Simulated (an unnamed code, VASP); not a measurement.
# Cross-check of Li2O between VASP and the unnamed code

One calculation is typed for both programs; each brings its own data sets and cutoff. How far apart do they land?

Program: the unnamed code. Level of theory: plane waves, with VASP 6.6.1 beside it; relaxation of cell and atoms at LDA. Results are calculated unless marked as measured.

### Step 1. Starting point

Symmetry: Fm-3m, No. 225, cubic system. The conventional cell has a = 4.485 Å, b = 4.485 Å, c = 4.485 Å, α = 90.00°, β = 90.00°, γ = 90.00°. Nearest to O lie 8 Li at 1.94 Å. Li has 4 O at 1.94 Å nearest. Farther neighbours and most contacts between anions are not listed.

As a file:

```cif
data_structure
_symmetry_space_group_name_H-M 'P 1'
_symmetry_Int_Tables_number 1
_cell_length_a 3.1713
_cell_length_b 3.1713
_cell_length_c 3.1713
_cell_angle_alpha 60.000
_cell_angle_beta 60.000
_cell_angle_gamma 60.000
_cell_volume 22.55
loop_
_atom_site_label
_atom_site_type_symbol
_atom_site_fract_x
_atom_site_fract_y
_atom_site_fract_z
_atom_site_occupancy
O1 O 0.00000 0.00000 0.00000 1
Li2 Li 0.75000 0.75000 0.75000 1
Li3 Li 0.25000 0.25000 0.25000 1
```

### Step 2. The unnamed code: relaxation of cell and atoms, LDA

The unnamed code runs on its default PAW (the set named soft_2) files.

The relaxed volume is the usual yardstick between codes: its relative difference is about their pressure difference at one cell divided by the bulk modulus.

Contents of input.yaml:

```yaml
crystal:
  lattice:
    - [0.0, 2.2424148269, 2.2424148269]
    - [2.2424148269, 0.0, 2.2424148269]
    - [2.2424148269, 2.2424148269, 0.0]
  atoms:
    - { symbol: O, position: [0.0, 0.0, 0.0] }
    - { symbol: Li, position: [0.75, 0.75, 0.75] }
    - { symbol: Li, position: [0.25, 0.25, 0.25] }
hamiltonian:
  xc: lda
  pseudopotentials: { kind: paw }
kpoints:
  mp_grid: { grid: [8, 8, 8] }
scf:
  occupations: { method: gaussian, width: 0.03 }
relax:
  f_tol: 0.01
  max_steps: 60
  cell: { stress_tol: 0.05 }
output:
  forces: true
  stress: true
  write_density: true
  write_potential: true
  elf: true
  volumetric_format: npy
```

The run is started by

```console
dft run input.yaml --threads 4 --pin off --max-ram 9216MiB --backend cpu --events-out ev --progress --plain --runs-dir out
```

Numbers of over 12 decimals in the logs are rounded to 6 here.

The log of the run:

```text
Engine: dft, aarch64-unknown-linux-gnu
Pseudopotentials: kind: paw
Pseudopotential: O, paw, valence charge 6, recommended cutoff 420 eV (normal), O.paw
Pseudopotential: Li, paw, valence charge 3, recommended cutoff 420 eV (normal), Li.paw
Functional definition: SPW92
  exchange = slater_x
  correlation = pw_c
Crystal: 3 atoms, lattice volume = 22.552 Å³
Basis set: ecut = 420 eV, 459 PW (Γ)
Bands: 10, of which v1, the nominal top of the filled ones, is band 6 counted from 1 (5 counted from 0)
Symmetry: 48 space group operations
Space group: Fm-3m (ITA 225), of the structure as read, at distance tolerance 2.8e-5 Å
k-points: 29 of 512
Non-local potential: O, projectors of the file, l = 0: 2, l = 1: 2, l = 2: 1
Non-local potential: Li, projectors of the file, l = 0: 3, l = 1: 2, l = 2: 1
PAW form: soft (Blöchl's): semilocal exchange-correlation on the pseudo side does not see the compensation charge
PAW frozen core: O, regenerated for the run's functional, and the local potential with it (the file was generated under x = pbe(κ = 0.804, μ = 0.219515), c = pbe(β = 0.066725))
PAW one-centre angular grid: O, 110 points (default); XC on 64 Gauss nodes
PAW one-centre angular grid: Li, 110 points (default); XC on 64 Gauss nodes
Initial density: superposition of atomic densities (neutral atoms: chi_scale 0, normalization atom), corrected by the library's trained network
Initial wavefunctions: pseudopotential atomic-orbital guess
Functional: x = slater, c = lda
SCF iter   1: F=—  HF=-961.945552 eV  |F-HF|=—  |Δ(HF+E_count)|=         —  Δρ=1.68e-2  dr2=5.46e-2  ethr=1.77e-3  ⟨swp⟩=4.4  Hψ=1636  notcnv=0
preconditioner: auto → none  [insulator: Δε(μ)=4.725 eV  Ē_g=16.292 eV  σ=0.030 eV  W_gap=1.00  n_scr=8 (ndim 8)  ℏωp=22.1 eV  f_vac=0.000  D(μ)=0.00/eV (n_scr^D=0)  ε∞_Penn≈2.8]
SCF iter   2: F=—  HF=-961.923857 eV  |F-HF|=—  |Δ(HF+E_count)|=   2.17e-2  Δρ=5.49e-3  dr2=6.14e-3  ethr=4.55e-4  ⟨swp⟩=2.0  Hψ=618  notcnv=0
SCF iter   3: F=—  HF=-961.920669 eV  |F-HF|=—  |Δ(HF+E_count)|=   3.19e-3  Δρ=6.66e-4  dr2=5.16e-5  ethr=5.12e-5  ⟨swp⟩=2.2  Hψ=563  notcnv=0
SCF iter   4: F=—  HF=-961.920649 eV  |F-HF|=—  |Δ(HF+E_count)|=   2.01e-5  Δρ=5.33e-5  dr2=5.96e-7  ethr=4.30e-7  ⟨swp⟩=1.8  Hψ=359  notcnv=0
iter 5 did not close the SCF: its close was put off for the readings that it lacked (scf_convergence_deferred on its scf_iter line)
SCF iter   5: F=-961.920649 eV  HF=-961.920649 eV  |F-HF|=5.25e-9  |Δ(HF+E_count)|=   2.22e-8  Δρ=9.37e-6  dr2=1.03e-8  ethr=4.97e-9  ⟨swp⟩=2.2  Hψ=387  notcnv=0
SCF iter   6: F=-961.920649 eV  HF=-961.920649 eV  |F-HF|=4.80e-11  |Δ(HF+E_count)|=  1.37e-10  Δρ=8.13e-7  dr2=9.24e-11  ethr=8.62e-11  ⟨swp⟩=3.9  Hψ=1244  notcnv=0
SCF 1 converged in 6 iterations: F = -961.920649 eV  dr2 = 9.24e-11
  greatest PAW one-centre occupation: 1.001 electrons in one spin orbital (limit 2), on the Li atom at site 2 (counted from 0), in its partial waves of l = 0
relax step   1: F+E_penalty+E_count = -961.92064903 eV  Δ(F+E_penalty+E_count) = +0.000e0 eV  max|allowed force component| = 2.467e-17 eV/Å  Δτ_max = 0.0000 Å  P = +0.563 GPa  Ω = 22.552 Å³  (6 SCF iters, dr2 threshold 1.00e-7 eV, accepted)
[...]
relax step   2: F+E_penalty+E_count = -961.92057729 eV  Δ(F+E_penalty+E_count) = +7.174e-5 eV  max|allowed force component| = 1.727e-16 eV/Å  Δτ_max = 0.0000 Å  P = +0.387 GPa  Ω = 22.590 Å³  energy of the carried Pulay correction = -1.862e-4 eV  (7 SCF iters, dr2 threshold 3.00e-7 eV, accepted)
[...]
relax step   3: F+E_penalty+E_count = -961.92027104 eV  Δ(F+E_penalty+E_count) = +3.062e-4 eV  max|allowed force component| = 1.820e-16 eV/Å  Δτ_max = 0.0000 Å  P = +0.003 GPa  Ω = 22.675 Å³  energy of the carried Pulay correction = -5.957e-4 eV  (6 SCF iters, dr2 threshold 3.00e-7 eV, accepted)
[...]
relax step   4: F+E_penalty+E_count = -961.92094512 eV  Δ(F+E_penalty+E_count) = -6.741e-4 eV  max|allowed force component| = 2.375e-16 eV/Å  Δτ_max = 0.0000 Å  P = +0.044 GPa  Ω = 22.675 Å³  stress off target by 4.44e-2 GPa  SCF on the basis re-selected at this cell (its energy is not comparable with the rows above)  (8 SCF iters)
basis re-selected at this cell: Δ(F+E_penalty+E_count) = -6.741e-4 eV, ΔP = +0.042 GPa vs the last step (what re-selecting the basis moved, of the pressure what is left beyond the Pulay correction that the steps carried, after the strain that the cell walked since its last selection, with what the two solves' SCF thresholds leave and, on support functions, any second-order correction that the steps lacked; it is no m [...]
SCF converged after 8 iterations
Free energy (F): -961.920945 eV
Harris-Foulkes:  -961.920945 eV  (|F-HF|=1.14e-13)
Internal energy: -961.920945 eV  (E = F + TS)
E sigma→0 (E₀):  -961.920945 eV
Fermi energy:    5.628133 eV
--- Per-component energies (eV) ---
  E_band       = -166.187816
  E_kinetic    = 223.168952
  E_local      = -546.863340  (includes V_loc(G=0)·N_el)
  E_nonlocal   = -15.468912
  E_hartree    = 178.688597
  E_xc         = -96.300893
  E_vxc        = -124.291916  (∫ρ·V_xc dr)
  E_paw        = -184.550345  (= ΣΔE_a)
  E_vpaw       = -60.112347  (= ΣTr[D̂ρ^β])
  E_aug_tail   = 0.002552  (compensation charges beyond the density's cutoff)
  E_ewald      = -520.694479
  E_core_change = 0.096921  (= ΣΔE_core)
  E_smearing   = -0.000000  (= −TS)
  E_closure    = -0.000000  (closes the sum)
  Σ components = -961.920945   (vs F -961.920945, Δ=0.00e0)
--- Forces (eV/Å), atoms counted from 1 ---
  atom   1  O     -0.00000000     0.00000000     0.00000000
  atom   2  Li     0.00000000    -0.00000000    -0.00000000
  atom   3  Li     0.00000000     0.00000000     0.00000000
  max |Σ_I F_I| component: 3.70e-17 eV/Å
--- Stress (GPa, compression-positive) ---
        0.044391      -0.000000      -0.000000
       -0.000000       0.044391       0.000000
       -0.000000       0.000000       0.044391
  P = ⅓ Tr σ = 0.0444 GPa (0.444 kbar)
--- Band table (eV; the first three rows and the last of 29) ---
  k-point 0: bands = ["-38.5709", "-38.0924", "-12.0885", "3.1483", "3.1483", "3.1483", "9.0307", "15.2160", "15.2160", "15.2160"]
  k-point 1: bands = ["-38.5494", "-38.1076", "-12.0605", "2.6015", "3.0657", "3.0657", "9.4216", "15.3154", "15.4557", "15.4557"]
  k-point 2: bands = ["-38.4898", "-38.1522", "-11.9884", "1.4726", "2.8777", "2.8777", "10.3824", "15.2739", "15.7497", "15.7497"]
  k-point 28: bands = ["-38.3019", "-38.3019", "-11.8244", "1.0608", "1.5430", "1.5430", "10.4875", "13.9652", "18.0144", "18.0144"]
--- Relaxed structure (3 steps of the walk, 3 accepted, 1 SCFs on fresh bases) ---
  F+E_penalty+E_count = -961.92094512 eV   max|allowed force component| = 2.375e-16 eV/Å   (the final SCF, on the basis selected at the relaxed cell)
  cell:  # Å, volume = 22.6754 Å³
    - [0, 2.246509, 2.246509]
    - [2.246509, 0, 2.246509]
    - [2.246509, 2.246509, 0]
  atoms:
    - { symbol: O, position: [0, 0, 0] }
    - { symbol: Li, position: [0.75, 0.75, 0.75] }
    - { symbol: Li, position: [0.25, 0.25, 0.25] }
```

Wall time 1.2 s (4 threads of Arm Neoverse V1, shared host); peak memory 0.28 GiB; 2.9 s of CPU time.

### Step 3. VASP: relaxation of cell and atoms, LDA

The same cell, functional (in two slightly different forms), mesh and smearing now go to VASP, with its own data sets and cutoff.

Lines of VASP's logs that name or quote its potential files are left out.

Contents of INCAR:

```
SYSTEM = Li2O
PREC = Accurate
ENCUT = 700
EDIFF = 1E-07
NELM = 100
ISMEAR = 0
SIGMA = 0.03
LREAL = .FALSE.
ALGO = Normal
GGA = CA
NBANDS = 12
LORBIT = 11
LWAVE = .FALSE.
LCHARG = .FALSE.
KPAR = 4
IBRION = 2
NSW = 50
ISIF = 3
EDIFFG = -0.002
```

Contents of POSCAR:

```
Li2O
1.0
    0.0000000000      2.2424148269      2.2424148269
    2.2424148269      0.0000000000      2.2424148269
    2.2424148269      2.2424148269      0.0000000000
O Li
1 2
Direct
    0.0000000000      0.0000000000      0.0000000000
    0.7500000000      0.7500000000      0.7500000000
    0.2500000000      0.2500000000      0.2500000000
```

Contents of KPOINTS:

```
Automatic mesh
0
Gamma
8 8 8
0 0 0
```

The projector-augmented-wave data sets are O and Li_sv (LDA family, release 64).

The run is started by

```console
mpirun -np 4 vasp_std
```

The log of the run:

```text
[banner, memory and clock lines left out]
running    4 mpi-ranks, on    1 nodes
 distrk:  each k-point on    1 cores,    4 groups
 distr:  one band on    1 cores,    1 groups

 POSCAR found type information on POSCAR O Li
 POSCAR found :  2 types and       3 ions
 LDA part: xc-table for (Slater(with rela. corr.)+CA(PZ))
 , standard interpolation
 POSCAR, INCAR and KPOINTS ok, starting setup
 FFT: planning ... GRIDC
 FFT: planning ... GRID_SOFT
 FFT: planning ... GRID
 WAVECAR not read
 entering main loop
       N       E                     dE             d eps       ncg     rms          rms(c)
DAV:   1     0.560179761097E+02    0.56018E+02   -0.70901E+03   696   0.131E+03
DAV:   2    -0.116655378566E+02   -0.67684E+02   -0.64521E+02   828   0.276E+02
DAV:   3    -0.174714714993E+02   -0.58059E+01   -0.57591E+01  1296   0.604E+01
DAV:   4    -0.175095899371E+02   -0.38118E-01   -0.38111E-01   844   0.663E+00
DAV:   5    -0.175098117164E+02   -0.22178E-03   -0.22178E-03   952   0.418E-01    0.729E+00
DAV:   6    -0.158349229206E+02    0.16749E+01   -0.81056E+00   716   0.162E+01    0.275E+00
DAV:   7    -0.157828629987E+02    0.52060E-01   -0.19085E-01   816   0.330E+00    0.144E+00
DAV:   8    -0.157593269920E+02    0.23536E-01   -0.65697E-02   888   0.242E+00    0.362E-01
DAV:   9    -0.157579769887E+02    0.13500E-02   -0.55711E-03   804   0.674E-01    0.101E-01
DAV:  10    -0.157580753792E+02   -0.98390E-04   -0.27908E-04   808   0.154E-01    0.370E-02
DAV:  11    -0.157580581454E+02    0.17234E-04   -0.26856E-05   796   0.618E-02    0.808E-03
DAV:  12    -0.157580579142E+02    0.23113E-06   -0.31318E-06   944   0.196E-02    0.365E-03
DAV:  13    -0.157580578115E+02    0.10276E-06   -0.11920E-06   804   0.982E-03    0.943E-04
DAV:  14    -0.157580578089E+02    0.25959E-08   -0.15328E-08   408   0.135E-03
   1 F= -.15758058E+02 E0= -.15758058E+02  d E =-.157581E+02
 curvature:   0.00 expect dE= 0.000E+00 dE for cont linesearch  0.000E+00
 trial: gam= 0.00000 g(F)=  0.187E-49 g(S)=  0.528E-06 ort = 0.000E+00 (trialstep = 0.100E+01)
 search vector abs. value=  0.528E-06
 reached required accuracy - stopping structural energy minimisation
```

Parts of OUTCAR (step 3):

```text
ion  position               nearest neighbor table
   1  0.000  0.000  0.000-   2 1.94   2 1.94   2 1.94   2 1.94   3 1.94   3 1.94   3 1.94   3 1.94

  LATTYP: Found a face centered cubic cell.
 ALAT       =     4.4848296538

 Subroutine GETGRP returns: Found 48 space group operations
 (whereof 48 operations were pure point group operations)

The static configuration has the point symmetry O_h .

 Found     29 irreducible k-points:

   k-points           NKPTS =     29   k-points in BZ     NKDIM =     29   number of bands    NBANDS=     12

   dimension x,y,z NGX =    28 NGY =   28 NGZ =   28
   dimension x,y,z NGXF=    56 NGYF=   56 NGZF=   56

   ENCUT  =  700.0 eV  51.45 Ry    7.17 a.u.   6.84  6.84  6.84*2*pi/ulx,y,z

   NELECT =      12.0000    total number of electrons

 k-points in reciprocal lattice and weights: Automatic mesh
   0.00000000  0.00000000  0.00000000       0.002
   0.12500000  0.00000000  0.00000000       0.016
   0.25000000  0.00000000  0.00000000       0.016
   0.37500000  0.00000000  0.00000000       0.016
   0.50000000  0.00000000  0.00000000       0.008
   0.12500000  0.12500000  0.00000000       0.012
   0.25000000  0.12500000  0.00000000       0.047
   0.37500000  0.12500000  0.00000000       0.047
   0.50000000  0.12500000  0.00000000       0.047
[...]
-0.37500000  0.50000000  0.12500000       0.023
  -0.25000000  0.50000000  0.25000000       0.012

 average (electrostatic) potential at core
       1 -71.5833       2 -62.6030       3 -62.6030

 E-fermi :   1.8326

 k-point     1 :       0.0000    0.0000    0.0000
  band No.  band energies     occupation
    ...
      2     -39.6148      2.00000
      3     -13.5967      2.00000
      4       1.6462      2.00000
      5       1.6462      2.00000
      6       1.6462      2.00000
      7       7.5811      0.00000
      8      13.7270      0.00000
      9      13.7270      0.00000
     10      13.7270      0.00000
     11      21.3065      0.00000
    ...

 k-point     2 :       0.1250    0.0000    0.0000
  band No.  band energies     occupation
    ...
      2     -39.6301      2.00000
      3     -13.5677      2.00000
      4       1.0963      2.00000
      5       1.5623      2.00000
      6       1.5623      2.00000
      7       7.9697      0.00000
      8      13.8337      0.00000
      9      13.9691      0.00000
     10      13.9691      0.00000
     11      19.8527      0.00000
    ...

 k-point     3 :       0.2500    0.0000    0.0000
  band No.  band energies     occupation
    ...
      2     -39.6754      2.00000
      3     -13.4928      2.00000
      4      -0.0402      2.00000
      5       1.3730      2.00000
      6       1.3730      2.00000
      7       8.9271      0.00000
      8      13.8077      0.00000
      9      14.2652      0.00000
     10      14.2652      0.00000
     11      18.9576      0.00000
    ...

  Total        0.0033079      0.0033079      0.0033079      0.0000000      0.0000000      0.0000000
  in kB        0.2350123      0.2350123      0.2350123      0.0000000      0.0000000      0.0000000
  external PRESSURE =       0.2350123 kB  Pullay stress =       0.0000000 kB

  energy-cutoff  :      700.00
  volume of cell :       22.55
      direct lattice vectors                 reciprocal lattice vectors
     0.000000000  2.242414827  2.242414827    -0.222973909  0.222973909  0.222973909
     2.242414827  0.000000000  2.242414827     0.222973909 -0.222973909  0.222973909
     2.242414827  2.242414827  0.000000000     0.222973909  0.222973909 -0.222973909

 POSITION                                       TOTAL-FORCE (eV/Angst)
 -----------------------------------------------------------------------------------
      0.00000      0.00000      0.00000        -0.000000     -0.000000     -0.000000
      3.36362      3.36362      3.36362         0.000000      0.000000      0.000000
      1.12121      1.12121      1.12121        -0.000000     -0.000000     -0.000000
 -----------------------------------------------------------------------------------
    total drift:                                0.000000      0.000000      0.000000

  FREE ENERGIE OF THE ION-ELECTRON SYSTEM (eV)
  ---------------------------------------------------
  free  energy   TOTEN  =       -15.7580578089 eV

  energy  without entropy=      -15.7580578089  energy(sigma->0) =      -15.75805781

 reached required accuracy - stopping structural energy minimisation

 total charge
# of ion       s       p       d       tot
------------------------------------------
    1        1.519   3.518   0.000   5.037
    2        2.043   0.124   0.000   2.166
    3        2.043   0.124   0.000   2.166
--------------------------------------------------
tot          5.604   3.765   0.000   9.370

[... 3 further parts left out ...]
```

### Step 4. Differences

Known differences besides the PAW data sets themselves: the two LDA forms differ slightly; both relaxations stop at a tolerance, which leaves soft axes loose, and VASP keeps its plane-wave basis; the cutoff is 420 eV in the unnamed code and 700 eV in VASP; the unnamed code makes its cores anew for this functional, VASP keeps those of its LDA data sets; the unnamed code adds a Pulay correction to the stress that steers its cell, VASP none. Total energies have different zeros and are not compared.

The two programs side by side:

```tsv
quantity	unnamed code	VASP	difference
volume (Å³)	22.68	22.55	+0.55 %
edge a after relaxation, in the typed setting (Å)	3.177	3.171	+0.18 %
```

The walks stopped with 0.04 GPa left in the unnamed code and 0.02 GPa in VASP; each walk ends within a tolerance, so the volume difference is uncertain by about these residues over the bulk modulus, most in soft cells.

### Step 5. What came out

* difference in volume (relaxation of cell and atoms, LDA): 0.55 %

The difference in volume is 0.55 % (relaxation of cell and atoms, LDA), within the 1.2 % picked in this series as the mark of a large difference, as far as the stopping tolerances let one tell. Differences of this kind measure data sets and numerical settings, not the functional's error against experiment.

[Lines on the potential files, build, host, timing and source positions are cut from VASP's logs without a mark.]

[Logs are printed without paths, hosts, clocks, repeated set-up lines and the standing remarks that a program may print on its own settings, such as how far it seeks lower states.]

[Hosts, paths, dates, database ids (printed as entryN), source tags and the programs' standing remarks are cut or masked in the printed files.]
